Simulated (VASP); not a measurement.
# LiPb (P4mm) in VASP: a series of runs, part 2 of 2

VASP 6.6.1. Earlier steps stand in the parts before.

### 3 Single point, r2SCAN (all Pb atoms moved +0.312 Å, as atom 2 along Cartesian [1 0 0])

File POSCAR:

```
LiPb
1.0
    3.5220000000      0.0000000000      0.0000000000
    0.0000000000      3.5220000000      0.0000000000
    0.0000000000      0.0000000000      3.5220000000
Li Pb
1 1
Direct
    0.5000000000      0.5000000000      0.5000000000
    0.0887279955      0.0000000000      0.0000000000
```

File INCAR.step1:

```
PREC = Accurate ; ENCUT = 520
ISMEAR = 0 ; SIGMA = 0.15
LREAL = F ; LASPH = T
NELM = 100 ; NBANDS = 16
GGA = PE ; ALGO = Normal
EDIFF = 1E-4 ; LWAVE = T
LCHARG = F
```

File INCAR.step2:

```
PREC = Accurate ; ENCUT = 520
EDIFF = 1E-7 ; ISMEAR = 0
SIGMA = 0.15 ; LREAL = F
LASPH = T ; NELM = 100
ALGO = Normal ; ISIF = 2
LWAVE = F ; LCHARG = F
METAGGA = R2SCAN ; LMIXTAU = T
NBANDS = 16 ; ISTART = 1
```

File KPOINTS:

```
Automatic mesh
0
Gamma
  14 14 14
```

Potentials or basis: VASP PAW PBE potentials, release 64 (Li_sv, Pb_d).

On the command line:

```console
$ cat potpaw_PBE.64/Li_sv/POTCAR potpaw_PBE.64/Pb_d/POTCAR > POTCAR
$ cp INCAR.step1 INCAR
$ mpirun -np 1 vasp_std > vasp.out
$ cp INCAR.step2 INCAR
$ mpirun -np 1 vasp_std > vasp.out
```

OUTCAR:

```text
PREC = Accurate
   ENCUT = 520
   EDIFF = 1E-7
   ISMEAR = 0
   LREAL = F
   LASPH = T
   NELM = 100
   ISIF = 2
   METAGGA = R2SCAN
   ISTART = 1

 ion  position               nearest neighbor table
   1  0.500  0.500  0.500-   2 2.88   2 2.88   2 2.88   2 2.88   2 3.24   2 3.24   2 3.24   2 3.24

   2  0.089  0.000  0.000-   1 2.88   1 2.88   1 2.88   1 2.88   1 3.24   1 3.24   1 3.24   1 3.24

  LATTYP: Found a simple cubic cell.
 ALAT       =     3.5220000000

  Lattice vectors:

 A1 = (   3.5220000000,   0.0000000000,   0.0000000000)
 A2 = (   0.0000000000,   3.5220000000,   0.0000000000)
 A3 = (   0.0000000000,   0.0000000000,   3.5220000000)

Analysis of symmetry for initial positions (statically):
=====================================================================
 Subroutine PRICEL returns:
 Original cell was already a primitive cell.

 Routine SETGRP: Setting up the symmetry group for a
 simple cubic supercell.

 Subroutine GETGRP returns: Found  8 space group operations
 (whereof  8 operations were pure point group operations)
 out of a pool of 48 trial point group operations.

The static configuration has the point symmetry C_4v.

Analysis of symmetry for dynamics (positions and initial velocities):
=====================================================================
 Subroutine PRICEL returns:
 Original cell was already a primitive cell.

 Routine SETGRP: Setting up the symmetry group for a
 simple cubic supercell.

 Subroutine GETGRP returns: Found  8 space group operations
 (whereof  8 operations were pure point group operations)
 out of a pool of 48 trial point group operations.

The dynamic configuration has the point symmetry C_4v.

 Subroutine INISYM returns: Found  8 space group operations
 (whereof  8 operations are pure point group operations),
 and found     1 'primitive' translations

----------------------------------------------------------------------------------------

[... 111 lines left out ...]
     AMIX     =   0.40;   BMIX     =  1.00
     AMIX_MAG =   1.60;   BMIX_MAG =  1.00
  volume/ion in A,a.u.               =      21.84       147.41
  Fermi-wavevector in a.u.,A,eV,Ry     =   1.195185  2.258572 19.435475  1.428467
  Thomas-Fermi vector in A             =   2.331157
   LORBIT       =      0    0 simple, 1 ext, 2 COOP (PROOUT), +10 PAW based schemes
   METAGGA = R2SCAN    functional components
   LHFCALC =     F    Hartree Fock is set to
   AEXX    =    0.0000 exact exchange contribution
   IVDW    =     0    specifies the selected vdW correction
   LEPSILON=     F    determine dielectric tensor
   LRPA    =     F    only Hartree local field effects (RPA)
 non-spin polarized calculation
 Gauss-broadening in eV      SIGMA  =   0.15
  energy-cutoff  :      520.00
  volume of cell :       43.69
 maximum number of plane-waves:      1208
 NGX is ok and might be reduce to    28
   NGX = 13   NGY = 13   NGZ = 13

 number of electron      17.0000015 magnetization

 Free energy of the ion-electron system (eV)
  ---------------------------------------------------
  ext. energy  EPLUGINS =         0.00000000
  ---------------------------------------------------
  free energy    TOTEN  =       -59.26032455 eV

  energy without entropy =      -59.25252830  energy(sigma->0) =      -59.25642642

 E-fermi :   5.6287     XC(G=0): -10.2312

 val. band max:        5.6270930262   @ k =   0.2143   0.2143   0.2143
 cond. band min:       5.6301922302   @ k =   0.2857   0.2143   0.0000
 fundamental gap:      0.0030992041
 Fermi energy:         5.6286623254

 k-point     1 :       0.0000    0.0000    0.0000
  band No.  band energies     occupation
      1     -42.8892      2.00000
      2     -11.8954      2.00000
      3     -11.8947      2.00000
      4     -11.6205      2.00000
      5     -11.6137      2.00000
      6     -11.6137      2.00000
[... 433 lines left out ...]
      3     -11.7409      2.00000
      4     -11.6735      2.00000
      5     -11.6678      2.00000
      6     -11.6201      2.00000
[... 8 lines left out ...]
     15      17.1173      0.00000
     16      18.4693      0.00000

 [... further k-points ...]

------------------------ aborting loop because EDIFF is reached ----------------------------------------

  FORCE on cell =-STRESS in cart. coord.  units (eV):
  Direction    XX          YY          ZZ          XY          YZ          ZX
  --------------------------------------------------------------------------------------
  -------------------------------------------------------------------------------------
  Total        0.0849850      0.3596440      0.3596440      0.0000000     -0.0000000      0.0000000
  in kB        3.1166268     13.1891042     13.1891042      0.0000000     -0.0000000      0.0000000
  external PRESSURE =       9.8316117 kB  Pullay stress =       0.0000000 kB

 VOLUME and BASIS-vectors are now :
 -----------------------------------------------------------------------------
  energy-cutoff  :      520.00
  volume of cell :       43.69
      direct lattice vectors                 reciprocal lattice vectors
     3.522000000  0.000000000  0.000000000     0.283929585  0.000000000  0.000000000
     0.000000000  3.522000000  0.000000000     0.000000000  0.283929585  0.000000000
     0.000000000  0.000000000  3.522000000     0.000000000  0.000000000  0.283929585

 POSITION                                       TOTAL-FORCE (eV/Angst)
 -----------------------------------------------------------------------------------
      1.76100      1.76100      1.76100         0.462713     -0.000000      0.000000
      0.31250      0.00000      0.00000        -0.462713      0.000000     -0.000000
 -----------------------------------------------------------------------------------
    total drift:                               -0.011248      0.000000     -0.000000

  FREE ENERGIE OF THE ION-ELECTRON SYSTEM (eV)
  ---------------------------------------------------
  free  energy   TOTEN  =       -59.2603245485 eV

  energy  without entropy=      -59.2525282962  energy(sigma->0) =      -59.25642642
```

OSZICAR.step1:

```text
N       E                     dE             d eps       ncg     rms          rms(c)
DAV:   1     0.125232891504E+03    0.12523E+03   -0.72277E+03  9216   0.116E+03
DAV:   2     0.307134422068E+01   -0.12216E+03   -0.11716E+03  9880   0.305E+02
DAV:   3    -0.582604962637E+01   -0.88974E+01   -0.87881E+01 17680   0.718E+01
DAV:   4    -0.599784189566E+01   -0.17179E+00   -0.17050E+00 10824   0.843E+00
DAV:   5    -0.600471512708E+01   -0.68732E-02   -0.68668E-02 15168   0.168E+00    0.118E+00
DAV:   6    -0.595652875648E+01    0.48186E-01   -0.57921E-02 11984   0.367E+00    0.556E-01
DAV:   7    -0.594537711752E+01    0.11152E-01   -0.23551E-02 13168   0.200E+00    0.159E-01
DAV:   8    -0.594461683268E+01    0.76028E-03   -0.18050E-03 13272   0.500E-01    0.218E-02
DAV:   9    -0.594462546167E+01   -0.86290E-05   -0.11856E-04  9944   0.109E-01
   1 F= -.59446255E+01 E0= -.59406260E+01  d E =-.799888E-02
```

Run time: 5.8 min. Hardware: 1 thread of Intel Xeon 6975P-C (Granite Rapids), shared host; peak memory 0.32 GiB.

What came out:

- Free energy: -59.2603 eV
- Largest force: 0.463 eV/Å
- Band gap on the k mesh: zero (an odd number of electrons rules out a gap without spin polarisation)

Forces in eV/Å, atoms in the order of the input:
```
Li   0.463  0.000  0.000
Pb  -0.463  0.000  0.000
```

Caveat: the cell differs from its parent crystal (all Pb atoms moved +0.312 Å, as atom 2 along Cartesian [1 0 0]); the cutoff is under 1.25 times the usual one of these potentials, so pressure, stress and relaxed cells hold a basis-set (Pulay) error; the PAW data sets were made with another functional, which shifts forces and pressure a little; spin-orbit coupling is left out, which moves the levels of the heavy elements.

### 4 Single point, r2SCAN (all Pb atoms moved +0.188 Å, as atom 2 along Cartesian [1 0 0])

POSCAR: that of step 3 with these lines changed.

```diff
@@ -9,2 +9,2 @@
     0.5000000000      0.5000000000      0.5000000000
-    0.0887279955      0.0000000000      0.0000000000
+    0.0532367973      0.0000000000      0.0000000000
```

File INCAR.step1:

```
  PREC = Accurate
  ENCUT = 520
  ISMEAR = 0
  SIGMA = 0.15
  LREAL = F
  LASPH = T
  NELM = 60
  NBANDS = 16
  GGA = PE
  ALGO = Normal
  EDIFF = 1E-4
  LWAVE = T
  LCHARG = F
```

File INCAR.step2:

```
  PREC = Accurate
  ENCUT = 520
  EDIFF = 1E-6
  ISMEAR = 0
  SIGMA = 0.15
  LREAL = F
  LASPH = T
  NELM = 60
  ALGO = Normal
  ISIF = 2
  LWAVE = F
  LCHARG = F
  METAGGA = R2SCAN
  LMIXTAU = T
  NBANDS = 16
  ISTART = 1
```

KPOINTS is that of step 3.

On the command line:

```console
$ cat potpaw_PBE.64/Li_sv/POTCAR potpaw_PBE.64/Pb_d/POTCAR > POTCAR
$ cp INCAR.step1 INCAR
$ mpirun -np 1 vasp_std > vasp.out
$ cp INCAR.step2 INCAR
$ mpirun -np 1 vasp_std > vasp.out
```

It took 4.6 min on 1 thread of Intel Xeon 6975P-C (Granite Rapids), shared host; peak memory 0.31 GiB.

It converged, with:

* Free energy: -59.3079 eV
* Largest force: 0.300 eV/Å
* Band gap on the k mesh: zero (an odd number of electrons rules out a gap without spin polarisation)

Forces on the atoms (eV/Å):
```
Li   0.300  0.000  0.000
Pb  -0.300  0.000  0.000
```

Levels at points of the mesh, in eV from the Fermi level:
```csv
k point,band 6,band 7,band 8,band 9,band 10,band 11,band 12,band 13
"(0.00, 0.00, 0.00)",-17.23,-11.15,2.44,2.44,2.51,6.42,6.76,6.83
"(0.50, 0.00, 0.00)",-17.23,-9.48,-4.26,4.79,4.79,6.77,8.19,8.19
"(0.00, 0.50, 0.00)",-17.23,-9.48,-4.26,4.83,4.86,6.84,7.94,8.08
"(0.50, 0.50, 0.00)",-17.09,-7.61,-3.01,-2.99,2.67,6.87,9.39,9.79
"(0.00, 0.50, 0.50)",-17.09,-7.60,-3.03,-3.03,2.72,6.89,9.48,9.85
"(0.50, 0.50, 0.50)",-17.09,-5.84,-0.82,-0.82,-0.75,2.86,2.92,2.92
```

Caveat: the cell differs from its parent crystal (all Pb atoms moved +0.188 Å, as atom 2 along Cartesian [1 0 0]); the cutoff is under 1.25 times the usual one of these potentials, so pressure, stress and relaxed cells hold a basis-set (Pulay) error; the PAW data sets were made with another functional, which shifts forces and pressure a little; spin-orbit coupling is left out, which moves the levels of the heavy elements.

### 5 Overview

| cell | gap on the mesh (eV) | largest force (eV/Å) |
| --- | --- | --- |
| as given, atomic positions A | none | 0.61 |
| as given, atomic positions B | none | 0.46 |
| as given, atomic positions C | none | 0.30 |

Alike in all rows: task single point; level r2SCAN; potentials or basis VASP PAW PBE potentials, release 64 (Li_sv, Pb_d); no spin polarisation; k mesh 14 × 14 × 14; cutoff (eV) 520; smearing gaussian 0.15 eV.

Caveats: the cutoff is under 1.25 times the usual one of these potentials, so pressure, stress and relaxed cells hold a basis-set (Pulay) error; the PAW data sets were made with another functional, which shifts forces and pressure a little; spin-orbit coupling is left out, which moves the levels of the heavy elements.

Absolute energies hang on the potentials; compare differences alone.
